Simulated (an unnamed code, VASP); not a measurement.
**InSe in two plane-wave programs**

Wanted: the spread between two codes on one cell, functional and k mesh. The cell is taken from a series of runs on this material, whose earlier steps may have relaxed, scaled, displaced or heated it; both programs get it as it stands.

Calculated with the unnamed code; plane waves, with VASP 6.6.1 beside it; LDA.

### Step 1. Starting point

Symmetry: R3m, No. 160, trigonal system. Conventional cell: a = 3.978 Å, b = 3.978 Å, c = 24.407 Å, α = 90.00°, β = 90.00°, γ = 120.00°. Nearest to In lie 3 Se at 2.62 Å and 1 In at 2.76 Å. Se has 3 In at 2.62 Å nearest. Nearest to Se lie 3 In at 2.62 Å. Farther neighbours and most contacts between anions are not listed.

### Step 2. VASP: zone-centre phonons, LDA

Second derivatives magnify differences that forces hide, and they need a tight electronic threshold.

Lines of VASP's logs that name or quote its potential files are left out.

File INCAR:

```
SYSTEM = InSe
PREC = Accurate
ENCUT = 500
EDIFF = 1E-08
NELM = 120
ISMEAR = 0
SIGMA = 0.01
LREAL = .FALSE.
ALGO = Normal
GGA = PW92
NBANDS = 25
LORBIT = 11
LWAVE = .FALSE.
LCHARG = .FALSE.
ISIF = 2
IBRION = 8
LASPH = .TRUE.
GGA_COMPAT = .FALSE.
EFERMI = MIDGAP
KPAR = 2
```

File POSCAR:

```
InSe
1.0
    1.9890807902      1.1483963296      8.1357657381
   -1.9890807902      1.1483963296      8.1357657381
    0.0000000000     -2.2967926593      8.1357657381
In Se
2 2
Direct
    0.9992243078      0.9992243078      0.9992243078
    0.1121117832      0.1121117832      0.1121117832
    0.6141061990      0.6141061990      0.6141061990
    0.8305577100      0.8305577100      0.8305577100
```

File KPOINTS:

```
Automatic mesh
0
Gamma
6 6 6
0 0 0
```

Potentials, in the order of the species: In_d and Se (LDA family, release 64).

Run with:

```bash
> mpirun -np 2 vasp_std
```

Numbers of over 12 decimals in the logs are rounded to 6 here.

Log:

```text
[banner, memory and clock lines left out]
running    2 mpi-ranks, on    1 nodes
 distrk:  each k-point on    1 cores,    2 groups
 distr:  one band on    1 cores,    1 groups

 POSCAR found type information on POSCAR InSe
 POSCAR found :  2 types and       4 ions
|                                                                             |
|               ----> ADVICE to this user running VASP <----                  |
|                                                                             |
|     You enforced a specific xc type in the INCAR file but a different       |
|     [... a line on the potential file left out ...]
|     I HOPE YOU KNOW WHAT YOU ARE DOING!                                     |
|                                                                             |

 LDA part: xc-table for (Slater(with rela. corr.)+PW92), standard interpolation
 POSCAR, INCAR and KPOINTS ok, starting setup
 FFT: planning ... GRIDC
 FFT: planning ... GRID_SOFT
 FFT: planning ... GRID
 WAVECAR not read
 entering main loop
       N       E                     dE             d eps       ncg     rms          rms(c)
DAV:   1     0.328906179875E+03    0.32891E+03   -0.17063E+04  1600   0.165E+03
DAV:   2     0.214804204426E+02   -0.30743E+03   -0.30059E+03  1618   0.400E+02
DAV:   3    -0.155403437478E+02   -0.37021E+02   -0.36370E+02  2105   0.150E+02
DAV:   4    -0.170892121067E+02   -0.15489E+01   -0.15455E+01  1860   0.326E+01
DAV:   5    -0.171542300355E+02   -0.65018E-01   -0.65009E-01  2559   0.630E+00    0.714E+00
DAV:   6    -0.167024271256E+02    0.45180E+00   -0.93681E-01  2179   0.158E+01    0.435E+00
DAV:   7    -0.166590892709E+02    0.43338E-01   -0.35103E-01  2122   0.432E+00    0.110E+00
DAV:   8    -0.166534864339E+02    0.56028E-02   -0.29585E-02  2461   0.201E+00    0.593E-01
DAV:   9    -0.166526586816E+02    0.82775E-03   -0.46960E-03  1858   0.447E-01    0.141E-01
DAV:  10    -0.166526709896E+02   -0.12308E-04   -0.29196E-04  2527   0.140E-01    0.803E-02
DAV:  11    -0.166526831250E+02   -0.12135E-04   -0.60552E-05  2112   0.852E-02    0.189E-02
DAV:  12    -0.166526795019E+02    0.36231E-05   -0.10913E-05  2397   0.368E-02    0.124E-02
DAV:  13    -0.166526798517E+02   -0.34984E-06   -0.19711E-06  2106   0.860E-03    0.731E-03
DAV:  14    -0.166526799221E+02   -0.70332E-07   -0.56055E-07  2401   0.102E-02    0.178E-03
DAV:  15    -0.166526799115E+02    0.10578E-07   -0.58561E-08  1618   0.252E-03    0.598E-04
DAV:  16    -0.166526799116E+02   -0.10459E-09   -0.77171E-09   951   0.663E-04
   1 F= -.16652680E+02 E0= -.16652680E+02  d E =-.800887E-40
 Linear response reoptimize wavefunctions to high precision
DAV:   1    -0.166526799120E+02   -0.36471E-09   -0.22065E-09   973   0.563E-04
DAV:   2    -0.166526799120E+02   -0.84583E-10   -0.86042E-10   905   0.279E-04
 Linear response DOF=           8
 Linear response progress:
  Degree of freedom:   1/  8
       N       E                     dE             d eps       ncg     rms          rms(c)
RMM:   1    -0.235031367181E+00   -0.23503E+00   -0.87832E-02  7866   0.442E+00
RMM:   2    -0.236818621880E+00   -0.17873E-02   -0.18560E-02  8906   0.108E+00    0.993E-02
RMM:   3    -0.236934085263E+00   -0.11546E-03   -0.25090E-03 10157   0.356E-01    0.374E-02
RMM:   4    -0.236823962281E+00    0.11012E-03   -0.23713E-04 10205   0.119E-01    0.281E-02
RMM:   5    -0.236798332766E+00    0.25630E-04   -0.25995E-05 10506   0.443E-02    0.884E-03
RMM:   6    -0.236784991912E+00    0.13341E-04   -0.64848E-06 10775   0.192E-02    0.180E-03
RMM:   7    -0.236784564260E+00    0.42765E-06    0.15065E-06 10863   0.696E-03    0.117E-03
RMM:   8    -0.236782062194E+00    0.25021E-05    0.28946E-06 10819   0.310E-03    0.345E-04
RMM:   9    -0.236782726505E+00   -0.66431E-06    0.97152E-07 10966   0.153E-03    0.313E-04
RMM:  10    -0.236782663793E+00    0.62712E-07    0.94689E-07 11445   0.895E-04    0.277E-04
RMM:  11    -0.236782468382E+00    0.19541E-06    0.46769E-07 10963   0.597E-04    0.169E-04
RMM:  12    -0.236782238940E+00    0.22944E-06    0.31346E-07 11116   0.424E-04    0.456E-05
RMM:  13    -0.236782297857E+00   -0.58917E-07    0.17150E-07 11313   0.336E-04    0.176E-05
RMM:  14    -0.236782288336E+00    0.95209E-08    0.19155E-07 11717   0.278E-04    0.179E-05
RMM:  15    -0.236782326421E+00   -0.38085E-07    0.15850E-07 12366   0.250E-04    0.332E-05
RMM:  16    -0.236782250526E+00    0.75895E-07    0.17258E-07 11606   0.234E-04    0.157E-05
RMM:  17    -0.236782233903E+00    0.16623E-07    0.83824E-08 12788   0.224E-04    0.348E-06
RMM:  18    -0.236782222514E+00    0.11389E-07    0.15105E-07 13018   0.217E-04    0.298E-06
RMM:  19    -0.236782218283E+00    0.42306E-08    0.16516E-07 12624   0.214E-04    0.267E-06
RMM:  20    -0.236782206734E+00    0.11549E-07    0.15377E-07 13004   0.212E-04    0.309E-06
[...]
RMM:  10    -0.828354509151E-01   -0.66820E-08    0.10392E-06 11069   0.283E-04    0.585E-05
RMM:  11    -0.828355008845E-01   -0.49969E-07    0.97416E-07 11686   0.223E-04    0.206E-05
RMM:  12    -0.828354998042E-01    0.10803E-08    0.96545E-07 11213   0.199E-04    0.796E-06
RMM:  13    -0.828355140095E-01   -0.14205E-07    0.93924E-07 11606   0.189E-04    0.821E-06
RMM:  14    -0.828355064390E-01    0.75705E-08    0.96407E-07 10243   0.186E-04    0.544E-06
[...]
RMM:   3    -0.102108471062E+00   -0.15349E-03   -0.10227E-03  2891   0.214E-01    0.495E-02
RMM:   4    -0.102127133402E+00   -0.18662E-04   -0.12168E-04  2951   0.625E-02    0.190E-02
RMM:   5    -0.102143800895E+00   -0.16667E-04   -0.33603E-05  3003   0.314E-02    0.896E-03
RMM:   6    -0.102138061124E+00    0.57398E-05   -0.83249E-06  2958   0.110E-02    0.899E-03
RMM:   7    -0.102136646596E+00    0.14145E-05   -0.23329E-06  3122   0.336E-03    0.756E-03
RMM:   8    -0.102138576051E+00   -0.19295E-05   -0.90508E-07  2775   0.244E-03    0.706E-03
RMM:   9    -0.102139170867E+00   -0.59482E-06   -0.76154E-07  3143   0.135E-03    0.103E-03
RMM:  10    -0.102139139977E+00    0.30890E-07   -0.75959E-07  3160   0.506E-04    0.984E-04
RMM:  11    -0.102139147528E+00   -0.75514E-08   -0.17628E-07  2948   0.333E-04    0.377E-04
RMM:  12    -0.102139408077E+00   -0.26055E-06   -0.57643E-07  2847   0.444E-04    0.152E-03
RMM:  13    -0.102139424970E+00   -0.16892E-07   -0.26468E-07  3135   0.265E-04    0.113E-03
RMM:  14    -0.102139434180E+00   -0.92099E-08   -0.32557E-07  3117   0.212E-04    0.961E-04
[...]
RMM:  23    -0.102139480195E+00    0.94668E-09   -0.15043E-07  3249   0.166E-04    0.123E-06
RMM:  24    -0.102139481402E+00   -0.12068E-08   -0.16733E-07  3006   0.166E-04    0.255E-06
RMM:  25    -0.102139481193E+00    0.20832E-09   -0.16991E-07  2974   0.166E-04    0.271E-06
RMM:  26    -0.102139481001E+00    0.19199E-09   -0.16878E-07  2950   0.165E-04    0.130E-06
RMM:  27    -0.102139481864E+00   -0.86301E-09   -0.18122E-07  3013   0.165E-04    0.223E-07
RMM:  28    -0.102139481920E+00   -0.55605E-10   -0.18650E-07  2960   0.165E-04    0.156E-07
RMM:  29    -0.102139481899E+00    0.20688E-10   -0.18780E-07  2980   0.165E-04    0.121E-07
RMM:  30    -0.102139481821E+00    0.78471E-10   -0.18581E-07  2976   0.165E-04    0.687E-08
 first order change of Fermi-energy   0.43071E+00
 force on displaced ion       3 direction 3 :   0.000   0.000  -6.600
 Linear response progress:
  Degree of freedom:   7/  8
       N       E                     dE             d eps       ncg     rms          rms(c)
RMM:   1    -0.844176808113E-01   -0.84418E-01    0.76348E-02 11664   0.153E+00
RMM:   2    -0.819066883820E-01    0.25110E-02   -0.17666E-03  8301   0.542E-01    0.120E-01
RMM:   3    -0.825162672933E-01   -0.60958E-03   -0.11303E-03 10344   0.211E-01    0.477E-02
RMM:   4    -0.827259413108E-01   -0.20967E-03   -0.15933E-04 10336   0.709E-02    0.140E-02
RMM:   5    -0.827739385441E-01   -0.47997E-04   -0.10535E-05 10872   0.201E-02    0.677E-03
RMM:   6    -0.827651610679E-01    0.87775E-05    0.10091E-07 10716   0.655E-03    0.235E-03
RMM:   7    -0.827641286636E-01    0.10324E-05    0.11297E-06 11212   0.218E-03    0.911E-04
RMM:   8    -0.827657439321E-01   -0.16153E-05    0.16540E-06 10928   0.961E-04    0.452E-04
RMM:   9    -0.827663231368E-01   -0.57920E-06    0.21788E-06 11368   0.427E-04    0.136E-04
RMM:  10    -0.827663665863E-01   -0.43449E-07    0.17624E-06 11116   0.288E-04    0.629E-05
RMM:  11    -0.827664144899E-01   -0.47904E-07    0.16375E-06 11637   0.225E-04    0.222E-05
RMM:  12    -0.827664115524E-01    0.29374E-08    0.18182E-06 11202   0.201E-04    0.152E-05
RMM:  13    -0.827664264100E-01   -0.14858E-07    0.17696E-06 11542   0.193E-04    0.664E-06
RMM:  14    -0.827664195735E-01    0.68365E-08    0.17795E-06 10258   0.190E-04    0.553E-06
RMM:  15    -0.827664201300E-01   -0.55650E-09    0.17657E-06  8958   0.188E-04    0.389E-06
RMM:  16    -0.827664205668E-01   -0.43679E-09    0.17727E-06  8374   0.188E-04    0.271E-06
RMM:  17    -0.827664210312E-01   -0.46437E-09    0.17716E-06  8436   0.187E-04    0.553E-07
RMM:  18    -0.827664208119E-01    0.21926E-09    0.17781E-06  8330   0.187E-04    0.181E-07
RMM:  19    -0.827664209602E-01   -0.14824E-09    0.17700E-06  8392   0.187E-04    0.188E-07
RMM:  20    -0.827664208864E-01    0.73735E-10    0.17734E-06  8298   0.187E-04    0.184E-07
RMM:  21    -0.827664212658E-01   -0.37938E-09    0.17679E-06  8349   0.187E-04    0.162E-07
 first order change of Fermi-energy  -0.67994E-04
 force on displaced ion       4 direction 1 :  -5.757   0.004  -0.001
 Linear response progress:
  Degree of freedom:   8/  8
       N       E                     dE             d eps       ncg     rms          rms(c)
RMM:   1    -0.103742902185E+00   -0.10374E+00    0.93642E-02  3113   0.158E+00
RMM:   2    -0.101945300565E+00    0.17976E-02   -0.22171E-03  2450   0.523E-01    0.133E-01
RMM:   3    -0.102127312819E+00   -0.18201E-03   -0.87676E-04  2919   0.218E-01    0.495E-02
RMM:   4    -0.102163029177E+00   -0.35716E-04   -0.12185E-04  2955   0.641E-02    0.190E-02
RMM:   5    -0.102181202469E+00   -0.18173E-04   -0.35162E-05  3008   0.324E-02    0.905E-03
RMM:   6    -0.102175102560E+00    0.60999E-05   -0.55117E-06  2953   0.111E-02    0.881E-03
RMM:   7    -0.102173590108E+00    0.15125E-05   -0.74639E-07  3153   0.343E-03    0.662E-03
RMM:   8    -0.102176014128E+00   -0.24240E-05   -0.16585E-07  2945   0.233E-03    0.428E-03
RMM:   9    -0.102176484793E+00   -0.47067E-06    0.13193E-07  3163   0.107E-03    0.423E-04
RMM:  10    -0.102176445269E+00    0.39524E-07   -0.23594E-07  3205   0.430E-04    0.436E-04
RMM:  11    -0.102176526837E+00   -0.81568E-07    0.42074E-07  2970   0.313E-04    0.971E-04
RMM:  12    -0.102176719123E+00   -0.19229E-06    0.25259E-07  3172   0.259E-04    0.110E-03
RMM:  13    -0.102176717153E+00    0.19699E-08    0.18033E-07  3025   0.223E-04    0.798E-04
RMM:  14    -0.102176734790E+00   -0.17637E-07    0.25312E-07  2959   0.231E-04    0.461E-04
[...]
RMM:  26    -0.102176783114E+00   -0.46547E-09    0.11546E-07  2995   0.155E-04    0.343E-06
RMM:  27    -0.102176782742E+00    0.37206E-09    0.11850E-07  3068   0.155E-04    0.288E-06
RMM:  28    -0.102176782763E+00   -0.21254E-10    0.12101E-07  3158   0.155E-04    0.222E-06
RMM:  29    -0.102176782721E+00    0.42371E-10    0.12406E-07  3256   0.155E-04    0.148E-06
RMM:  30    -0.102176782980E+00   -0.25924E-09    0.12136E-07  3323   0.155E-04    0.510E-07
RMM:  31    -0.102176783075E+00   -0.95262E-10    0.12157E-07  3122   0.155E-04    0.370E-07
RMM:  32    -0.102176782962E+00    0.11385E-09    0.12346E-07  3009   0.155E-04    0.233E-07
RMM:  33    -0.102176782896E+00    0.65323E-10    0.12392E-07  3072   0.155E-04    0.906E-08
 first order change of Fermi-energy  -0.51118E+00
 force on displaced ion       4 direction 3 :   0.000   0.000  -6.764
 Linear response finished
```

Hardware: 2 MPI ranks of Intel Xeon Platinum 8488C (Sapphire Rapids), shared host.

[end of part 1 of 2]

[Lines on the potential files, build, host, timing and source positions are cut from VASP's logs without a mark.]

[Logs are printed without paths, hosts, clocks, repeated set-up lines and the standing remarks that a program may print on its own settings, such as how far it seeks lower states.]

[Hosts, paths, dates, database ids (printed as entryN), source tags and the programs' standing remarks are cut or masked in the printed files.]

[VASP runs that did not converge can be left out without a line of their own.]
